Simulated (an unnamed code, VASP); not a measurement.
**Cross-check of CaSe between VASP and the unnamed code**

One calculation is typed for both programs; each brings its own data sets. How far apart do they land? The cell is taken from a series of runs on this material, whose earlier steps may have relaxed, scaled, displaced or heated it; both programs get it as it stands.

Program: the unnamed code. Level of theory: plane waves, with VASP 6.6.1 beside it; LDA. Results are calculated unless marked as measured.

### 1. The structure

Symmetry: Fm-3m, No. 225, cubic system. The conventional cell has a = 5.912 Å, b = 5.912 Å, c = 5.912 Å, α = 90.00°, β = 90.00°, γ = 90.00°. Ca has 6 Se at 2.96 Å nearest. Nearest to Se lie 6 Ca at 2.96 Å. Farther neighbours and most contacts between anions are not listed.

Coordinates:

```cif
data_structure
_symmetry_space_group_name_H-M 'Fm-3m'
_symmetry_Int_Tables_number 225
_cell_length_a 5.9120
_cell_length_b 5.9120
_cell_length_c 5.9120
_cell_angle_alpha 90.000
_cell_angle_beta 90.000
_cell_angle_gamma 90.000
_cell_volume 206.63
loop_
_atom_site_label
_atom_site_type_symbol
_atom_site_symmetry_multiplicity
_atom_site_Wyckoff_symbol
_atom_site_fract_x
_atom_site_fract_y
_atom_site_fract_z
_atom_site_occupancy
Ca1 Ca 4 a 0.00000 0.00000 0.00000 1
Se1 Se 4 b 0.50000 0.00000 0.00000 1
```

### 2. VASP: dielectric response, LDA

The response to a field tests empty states and converges slowly with the mesh.

Lines of VASP's logs that name or quote its potential files are left out.

INCAR reads:

```
SYSTEM = CaSe
PREC = Accurate
ENCUT = 400
EDIFF = 1E-08
NELM = 120
ISMEAR = 0
SIGMA = 0.01
LREAL = .FALSE.
ALGO = Normal
GGA = CA
NBANDS = 14
LORBIT = 11
LWAVE = .FALSE.
LCHARG = .FALSE.
ISIF = 2
LEPSILON = .TRUE.
LASPH = .TRUE.
GGA_COMPAT = .FALSE.
```

POSCAR reads:

```
CaSe
1.0
    0.0000000000      2.9560000000      2.9560000000
    2.9560000000      0.0000000000      2.9560000000
    2.9560000000      2.9560000000      0.0000000000
Ca Se
1 1
Direct
    0.0000000000      0.0000000000      0.0000000000
    0.5000000000      0.5000000000      0.5000000000
```

KPOINTS reads:

```
Automatic mesh
0
Gamma
6 6 6
0 0 0
```

Potentials, in the order of the species: Ca_sv and Se (LDA family, release 64).

On the command line:

```bash
> mpirun -np 1 vasp_std
```

Numbers of over 12 decimals in the logs are rounded to 6 here.

What it wrote:

```text
[banner, memory and clock lines left out]
running    1 mpi-ranks, on    1 nodes
 distrk:  each k-point on    1 cores,    1 groups
 distr:  one band on    1 cores,    1 groups

 POSCAR found type information on POSCAR CaSe
 POSCAR found :  2 types and       2 ions
 LDA part: xc-table for (Slater(with rela. corr.)+CA(PZ))
 , standard interpolation
 POSCAR, INCAR and KPOINTS ok, starting setup
 FFT: planning ... GRIDC
 FFT: planning ... GRID_SOFT
 FFT: planning ... GRID
 WAVECAR not read
 entering main loop
       N       E                     dE             d eps       ncg     rms          rms(c)
DAV:   1     0.913711916061E+02    0.91371E+02   -0.64940E+03   448   0.856E+02
DAV:   2    -0.672551069565E+01   -0.98097E+02   -0.93917E+02   580   0.232E+02
DAV:   3    -0.105582324448E+02   -0.38327E+01   -0.37963E+01   604   0.439E+01
DAV:   4    -0.107520726012E+02   -0.19384E+00   -0.19374E+00   610   0.814E+00
DAV:   5    -0.107539287772E+02   -0.18562E-02   -0.18560E-02   588   0.912E-01    0.443E+00
DAV:   6    -0.105849694583E+02    0.16896E+00   -0.24692E-01   532   0.252E+00    0.259E+00
DAV:   7    -0.105578458868E+02    0.27124E-01   -0.92478E-02   614   0.192E+00    0.794E-01
DAV:   8    -0.105560892376E+02    0.17566E-02   -0.84583E-03   568   0.768E-01    0.827E-02
DAV:   9    -0.105560332493E+02    0.55988E-04   -0.57171E-04   568   0.231E-01    0.521E-02
DAV:  10    -0.105560499585E+02   -0.16709E-04   -0.82604E-05   586   0.603E-02    0.157E-02
DAV:  11    -0.105560519581E+02   -0.19996E-05   -0.11946E-05   514   0.362E-02    0.344E-03
DAV:  12    -0.105560519362E+02    0.21844E-07   -0.30809E-07   626   0.472E-03    0.232E-03
DAV:  13    -0.105560519120E+02    0.24194E-07   -0.28805E-07   552   0.439E-03    0.775E-04
DAV:  14    -0.105560519096E+02    0.24190E-08   -0.84773E-09   320   0.864E-04
   1 F= -.10556052E+02 E0= -.10556052E+02  d E =-.850004E-42
 Linear response reoptimize wavefunctions to high precision
DAV:   1    -0.105560519087E+02    0.91109E-09   -0.61798E-09   550   0.567E-04
DAV:   2    -0.105560519086E+02    0.87084E-10   -0.13361E-10   254   0.962E-05
 Linear response G [H, r] |phi>, progress :
  Direction:   1
       N       E                     dE             d eps       ncg     rms
RMM:   1    -0.632718460330E+02   -0.63272E+02    0.56726E+02   788   0.154E+02
RMM:   2    -0.612979502078E+02    0.19739E+01   -0.13444E+01   802   0.251E+01
RMM:   3    -0.620067935609E+02   -0.70884E+00   -0.32737E+00   981   0.791E+00
RMM:   4    -0.621065013044E+02   -0.99708E-01   -0.88322E-01  1037   0.293E+00
RMM:   5    -0.621362066940E+02   -0.29705E-01   -0.16848E-01  1025   0.118E+00
RMM:   6    -0.621405684439E+02   -0.43617E-02   -0.34708E-02  1053   0.523E-01
RMM:   7    -0.621415458063E+02   -0.97736E-03   -0.10700E-02  1071   0.235E-01
RMM:   8    -0.621417454278E+02   -0.19962E-03   -0.30581E-03  1056   0.102E-01
RMM:   9    -0.621417661716E+02   -0.20744E-04    0.15794E-05  1033   0.459E-02
RMM:  10    -0.621417820911E+02   -0.15920E-04   -0.93489E-04  1016   0.224E-02
RMM:  11    -0.621417932325E+02   -0.11141E-04    0.37046E-04   989   0.120E-02
RMM:  12    -0.621417901095E+02    0.31230E-05   -0.14061E-04   963   0.611E-03
RMM:  13    -0.621417945580E+02   -0.44485E-05    0.14750E-04   882   0.317E-03
RMM:  14    -0.621417933665E+02    0.11914E-05   -0.40390E-05   819   0.194E-03
RMM:  15    -0.621417944902E+02   -0.11237E-05    0.37560E-05   761   0.133E-03
RMM:  16    -0.621417942980E+02    0.19225E-06   -0.17058E-05   699   0.102E-03
RMM:  17    -0.621417945565E+02   -0.25850E-06    0.11906E-05   630   0.836E-04
RMM:  18    -0.621417942850E+02    0.27151E-06   -0.91183E-06   585   0.753E-04
RMM:  19    -0.621417946287E+02   -0.34375E-06   -0.22087E-06   522   0.706E-04
RMM:  20    -0.621417943348E+02    0.29394E-06   -0.95075E-06   495   0.684E-04
RMM:  21    -0.621417945263E+02   -0.19157E-06   -0.97591E-06   470   0.666E-04
RMM:  22    -0.621417943841E+02    0.14221E-06   -0.20656E-06   447   0.659E-04
 Linear response G [H, r] |phi>, progress :
  Direction:   2
       N       E                     dE             d eps       ncg     rms
RMM:   1    -0.601445388845E+02   -0.60145E+02    0.55392E+02   794   0.149E+02
RMM:   2    -0.576944276883E+02    0.24501E+01   -0.11777E+01   802   0.239E+01
RMM:   3    -0.581378971036E+02   -0.44347E+00   -0.22788E+00   982   0.731E+00
RMM:   4    -0.582098431362E+02   -0.71946E-01   -0.54725E-01  1038   0.255E+00
RMM:   5    -0.582291822798E+02   -0.19339E-01   -0.98351E-02  1025   0.980E-01
RMM:   6    -0.582318026004E+02   -0.26203E-02   -0.20790E-02  1053   0.430E-01
RMM:   7    -0.582323573843E+02   -0.55478E-03   -0.48180E-03  1077   0.194E-01
RMM:   8    -0.582324873419E+02   -0.12996E-03    0.11477E-03  1064   0.870E-02
RMM:   9    -0.582325104615E+02   -0.23120E-04    0.53711E-03  1036   0.387E-02
RMM:  10    -0.582325162200E+02   -0.57585E-05    0.12913E-03  1027   0.192E-02
[...]
dielectric tensor                  component  1 :     7.918     1.829     0.472
 Linear response to external field (no local field effect), progress :
  Direction:   2
       N       E                     dE             d eps       ncg     rms          rms(c)
RMM:   1    -0.820223369495E+00   -0.82022E+00   -0.33804E+00  1018   0.482E+00
[...]
RMM:  18    -0.548240901988E+00   -0.31712E-10    0.13146E-10   361   0.422E-05
 change of polarisation eV/A/(eV/A) component  3 :     0.135    -0.171     1.096
 dielectric tensor                  component  3 :     0.472    -0.598     4.841
 Linear response to external field, progress :
  Direction:   1
       N       E                     dE             d eps       ncg     rms          rms(c)
RMM:   1    -0.750956381959E+00   -0.75096E+00   -0.28240E+00  1808   0.502E+00
RMM:   2    -0.792432552591E+00   -0.41476E-01   -0.14203E-01  1553   0.125E+00    0.141E+00
RMM:   3    -0.738733827742E+00    0.53699E-01   -0.93444E-02  1553   0.145E+00    0.723E-01
RMM:   4    -0.757596863774E+00   -0.18863E-01   -0.70245E-02  1653   0.125E+00    0.176E-01
RMM:   5    -0.771371936294E+00   -0.13775E-01   -0.90423E-03  1745   0.449E-01    0.336E-02
RMM:   6    -0.772581377443E+00   -0.12094E-02   -0.20311E-03  1865   0.173E-01    0.265E-02
RMM:   7    -0.773095686578E+00   -0.51431E-03   -0.41182E-04  1752   0.855E-02    0.116E-02
RMM:   8    -0.773096414437E+00   -0.72786E-06   -0.19098E-04  1798   0.454E-02    0.363E-03
RMM:   9    -0.773102968205E+00   -0.65538E-05   -0.30849E-04  1921   0.196E-02    0.201E-03
RMM:  10    -0.773108213425E+00   -0.52452E-05   -0.18985E-04  1919   0.840E-03    0.109E-03
RMM:  11    -0.773103294822E+00    0.49186E-05   -0.10323E-04  1835   0.405E-03    0.348E-04
RMM:  12    -0.773104098177E+00   -0.80336E-06   -0.56374E-05  1946   0.191E-03    0.345E-04
RMM:  13    -0.773104595359E+00   -0.49718E-06   -0.30420E-05  1850   0.909E-04    0.571E-04
RMM:  14    -0.773101935378E+00    0.26600E-05   -0.13947E-05  1716   0.667E-04    0.266E-04
RMM:  15    -0.773101715227E+00    0.22015E-06   -0.87314E-06  1771   0.382E-04    0.673E-05
RMM:  16    -0.773101908547E+00   -0.19332E-06   -0.36533E-06  1443   0.124E-04    0.568E-05
RMM:  17    -0.773102134982E+00   -0.22644E-06   -0.22041E-06  1137   0.724E-05    0.407E-05
RMM:  18    -0.773102283576E+00   -0.14859E-06   -0.10005E-06  1146   0.636E-05    0.143E-05
RMM:  19    -0.773102272113E+00    0.11463E-07   -0.51886E-07   843   0.472E-05    0.605E-06
 change of polarisation eV/A/(eV/A) component  1 :     1.428     0.364     0.089
 dielectric tensor                  component  1 :     6.002     1.276     0.313
 Linear response to external field, progress :
  Direction:   2
       N       E                     dE             d eps       ncg     rms          rms(c)
RMM:   1    -0.750791739513E+00   -0.75079E+00   -0.28223E+00  1814   0.504E+00
RMM:   2    -0.792473803326E+00   -0.41682E-01   -0.14263E-01  1569   0.126E+00    0.141E+00
RMM:   3    -0.738726022663E+00    0.53748E-01   -0.92622E-02  1563   0.145E+00    0.723E-01
RMM:   4    -0.757596632470E+00   -0.18871E-01   -0.70125E-02  1662   0.125E+00    0.176E-01
RMM:   5    -0.771354473488E+00   -0.13758E-01   -0.90451E-03  1758   0.454E-01    0.335E-02
RMM:   6    -0.772579791619E+00   -0.12253E-02   -0.20735E-03  1880   0.176E-01    0.268E-02
RMM:   7    -0.773085948048E+00   -0.50616E-03   -0.39501E-04  1764   0.868E-02    0.119E-02
RMM:   8    -0.773097329463E+00   -0.11381E-04   -0.38137E-04  1809   0.462E-02    0.356E-03
RMM:   9    -0.773101921420E+00   -0.45920E-05   -0.30741E-04  1931   0.201E-02    0.189E-03
RMM:  10    -0.773108182515E+00   -0.62611E-05   -0.17697E-04  1937   0.860E-03    0.111E-03
RMM:  11    -0.773103587453E+00    0.45951E-05   -0.94623E-05  1838   0.432E-03    0.277E-04
RMM:  12    -0.773105012673E+00   -0.14252E-05   -0.51011E-05  1943   0.205E-03    0.338E-04
RMM:  13    -0.773101608948E+00    0.34037E-05   -0.30622E-05  1827   0.105E-03    0.964E-05
RMM:  14    -0.773102013042E+00   -0.40409E-06   -0.13226E-05  1790   0.544E-04    0.968E-05
RMM:  15    -0.773101932460E+00    0.80582E-07   -0.96020E-06  1575   0.245E-04    0.584E-05
RMM:  16    -0.773101995081E+00   -0.62621E-07   -0.32794E-06  1420   0.128E-04    0.252E-05
RMM:  17    -0.773101943766E+00    0.51315E-07   -0.24692E-06  1153   0.736E-05    0.692E-06
 change of polarisation eV/A/(eV/A) component  2 :     0.326     1.428    -0.084
 dielectric tensor                  component  2 :     1.142     6.002    -0.293
 Linear response to external field, progress :
  Direction:   3
       N       E                     dE             d eps       ncg     rms          rms(c)
RMM:   1    -0.750286254967E+00   -0.75029E+00   -0.28173E+00  1811   0.504E+00
RMM:   2    -0.792418738313E+00   -0.42132E-01   -0.14155E-01  1563   0.126E+00    0.141E+00
RMM:   3    -0.738726670343E+00    0.53692E-01   -0.92439E-02  1565   0.145E+00    0.723E-01
RMM:   4    -0.757596766478E+00   -0.18870E-01   -0.70123E-02  1665   0.125E+00    0.176E-01
RMM:   5    -0.771349369006E+00   -0.13753E-01   -0.90216E-03  1757   0.453E-01    0.335E-02
RMM:   6    -0.772581543609E+00   -0.12322E-02   -0.20728E-03  1877   0.176E-01    0.268E-02
RMM:   7    -0.773083150299E+00   -0.50161E-03   -0.40356E-04  1760   0.867E-02    0.119E-02
RMM:   8    -0.773098382777E+00   -0.15232E-04   -0.21536E-04  1802   0.463E-02    0.360E-03
RMM:   9    -0.773102410455E+00   -0.40277E-05   -0.25363E-04  1926   0.202E-02    0.189E-03
RMM:  10    -0.773108283259E+00   -0.58728E-05   -0.17934E-04  1941   0.864E-03    0.133E-03
RMM:  11    -0.773104460118E+00    0.38231E-05   -0.12215E-04  1809   0.460E-03    0.436E-04
RMM:  12    -0.773104109737E+00    0.35038E-06   -0.63742E-05  1881   0.217E-03    0.435E-04
RMM:  13    -0.773104121846E+00   -0.12108E-07   -0.28554E-05  1783   0.967E-04    0.482E-04
RMM:  14    -0.773102239697E+00    0.18821E-05   -0.16511E-05  1722   0.492E-04    0.533E-04
RMM:  15    -0.773099836578E+00    0.24031E-05   -0.99240E-06  1687   0.409E-04    0.429E-04
RMM:  16    -0.773100121763E+00   -0.28519E-06   -0.29648E-06  1648   0.163E-04    0.370E-04
RMM:  17    -0.773100198235E+00   -0.76472E-07   -0.28413E-06  1342   0.973E-05    0.290E-04
RMM:  18    -0.773100588610E+00   -0.39037E-06   -0.83770E-07  1079   0.697E-05    0.229E-04
RMM:  19    -0.773101163025E+00   -0.57442E-06   -0.80386E-07  1343   0.987E-05    0.132E-04
RMM:  20    -0.773101402916E+00   -0.23989E-06   -0.11182E-07   946   0.570E-05    0.747E-05
RMM:  21    -0.773101792096E+00   -0.38918E-06   -0.14727E-07  1033   0.623E-05    0.304E-05
RMM:  22    -0.773101866696E+00   -0.74600E-07    0.21790E-09   751   0.473E-05    0.594E-06
 change of polarisation eV/A/(eV/A) component  3 :     0.034     0.180     1.428
 dielectric tensor                  component  3 :     0.120     0.630     6.002
 Born effective charges drift removed
```

Parts of OUTCAR (step 2):

```text
ion  position               nearest neighbor table
   1  0.000  0.000  0.000-   2 2.96   2 2.96   2 2.96   2 2.96   2 2.96   2 2.96
   2  0.500  0.500  0.500-   1 2.96   1 2.96   1 2.96   1 2.96   1 2.96   1 2.96

  LATTYP: Found a face centered cubic cell.
 ALAT       =     5.9120000000

 Subroutine GETGRP returns: Found 48 space group operations
 (whereof 48 operations were pure point group operations)

The static configuration has the point symmetry O_h .

 Found     16 irreducible k-points:

   k-points           NKPTS =     16   k-points in BZ     NKDIM =     16   number of bands    NBANDS=     14

   dimension x,y,z NGX =    28 NGY =   28 NGZ =   28
   dimension x,y,z NGXF=    56 NGYF=   56 NGZF=   56

   ENCUT  =  400.0 eV  29.40 Ry    5.42 a.u.   6.82  6.82  6.82*2*pi/ulx,y,z

   NELECT =      16.0000    total number of electrons

 k-points in reciprocal lattice and weights: Automatic mesh
   0.00000000  0.00000000  0.00000000       0.005
   0.16666667  0.00000000  0.00000000       0.037
   0.33333333  0.00000000  0.00000000       0.037
   0.50000000  0.00000000  0.00000000       0.019
   0.16666667  0.16666667  0.00000000       0.028
   0.33333333  0.16666667  0.00000000       0.111
   0.50000000  0.16666667  0.00000000       0.111
  -0.33333333  0.16666667  0.00000000       0.111
  -0.16666667  0.16666667  0.00000000       0.056
[...]
-0.33333333  0.33333333  0.16666667       0.111
  -0.33333333  0.50000000  0.16666667       0.056

 average (electrostatic) potential at core
       1 -45.8906       2 -60.3584

  Total       -0.9379883     -0.9379883     -0.9379883     -0.0000000     -0.0000000      0.0000000
  in kB      -29.0914070    -29.0914070    -29.0914070     -0.0000000     -0.0000000      0.0000000
  external PRESSURE =     -29.0914070 kB  Pullay stress =       0.0000000 kB

  energy-cutoff  :      400.00
  volume of cell :       51.66
      direct lattice vectors                 reciprocal lattice vectors
     0.000000000  2.956000000  2.956000000    -0.169147497  0.169147497  0.169147497
     2.956000000  0.000000000  2.956000000     0.169147497 -0.169147497  0.169147497
     2.956000000  2.956000000  0.000000000     0.169147497  0.169147497 -0.169147497

 POSITION                                       TOTAL-FORCE (eV/Angst)
 -----------------------------------------------------------------------------------
      0.00000      0.00000      0.00000         0.000000      0.000000      0.000000
      2.95600      2.95600      2.95600        -0.000000     -0.000000     -0.000000
 -----------------------------------------------------------------------------------
    total drift:                                0.000000      0.000000      0.000000

 MACROSCOPIC STATIC DIELECTRIC TENSOR (including local field effects in DFT)
 ------------------------------------------------------
           6.001534    -0.000000     0.000000
          -0.000000     6.001534     0.000000
          -0.000000     0.000000     6.001534
 ------------------------------------------------------

 PIEZOELECTRIC TENSOR (including local field effects)  for field in x, y, z        (C/m^2)
          XX          YY          ZZ          XY          YZ          ZX
  --------------------------------------------------------------------------------
  x     0.00000     0.00000     0.00000     0.00000     0.00000     0.00000
  y     0.00000     0.00000     0.00000     0.00000     0.00000     0.00000
  z     0.00000     0.00000     0.00000     0.00000     0.00000     0.00000

 BORN EFFECTIVE CHARGES (including local field effects) (in |e|, cummulative output)
 ---------------------------------------------------------------------------------
 ion    1
    1     2.40436     0.00000     0.00000
    2    -0.00000     2.40436     0.00000
    3     0.00000     0.00000     2.40436
 ion    2
    1    -2.40436    -0.00000     0.00000
    2     0.00000    -2.40436     0.00000
    3     0.00000     0.00000    -2.40436
```

(Continued in part 2 of 2.)

[Lines on the potential files, build, host, timing and source positions are cut from VASP's logs without a mark.]

[Logs are printed without paths, hosts, clocks, repeated set-up lines and the standing remarks that a program may print on its own settings, such as how far it seeks lower states.]

[Hosts, paths, dates, database ids (printed as entryN), source tags and the programs' standing remarks are cut or masked in the printed files.]

[VASP runs that did not converge can be left out without a line of their own.]
